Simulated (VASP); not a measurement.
Cost and result of VASP (PAW) for the band gap of Mg2Sn (antifluorite). Gaps are without spin-orbit coupling. Each level names its cell: its own relaxed one, PBE's, or the starting one. A gap is the smallest over the k-mesh and a band path; hybrids may have named points in place of the path, and GW has the mesh alone. The cost counts the self-consistent run with its band path or extra points (for GW, with the PBE run and the diagonalisation ahead of it), each on the mesh and cut-off of its row, so the ratios hold those differences too. With PBE it took about 80 core-seconds. The timings are rough (shared machines, no repeats); factors under 2 mean little.

mBJ is a potential without an energy functional, so only the levels count. Unless said otherwise, spin-orbit coupling is left out, though it shifts the bands of the heavy elements here.

Measured: 0.36 eV (as given by Byungki Ryu et al., Journal of the Korean Physical Society (2019), arXiv:1905.06140).

```json
[
 {"level": "mBJ (TB09) (PBE cell)", "k-mesh": "4×4×4", "cut-off (eV)": "520", "band gap (eV)": "…", "error (eV)": "…", "cost over PBE": "within a factor of 2"},
 {"level": "LDA (own cell)", "k-mesh": "11×11×11", "cut-off (eV)": "520", "band gap (eV)": "0.00", "error (eV)": "-0.36", "cost over PBE": "within a factor of 2"},
 {"level": "PBE (own cell)", "k-mesh": "10×10×10", "cut-off (eV)": "520", "band gap (eV)": "0.00", "error (eV)": "-0.36", "cost over PBE": "reference"},
 {"level": "PBEsol (own cell)", "k-mesh": "11×11×11", "cut-off (eV)": "520", "band gap (eV)": "0.00", "error (eV)": "-0.36", "cost over PBE": "within a factor of 2"}
]
```

Task: What belongs in the gaps?

Result: 
- mBJ (TB09) (PBE cell), band gap (eV): 0.15
- mBJ (TB09) (PBE cell), error (eV): -0.21

Left out are levels that failed, ran on another kind of processor or have no fit band path; at most nine are shown.

The compound is Mg2Sn in the antifluorite structure.
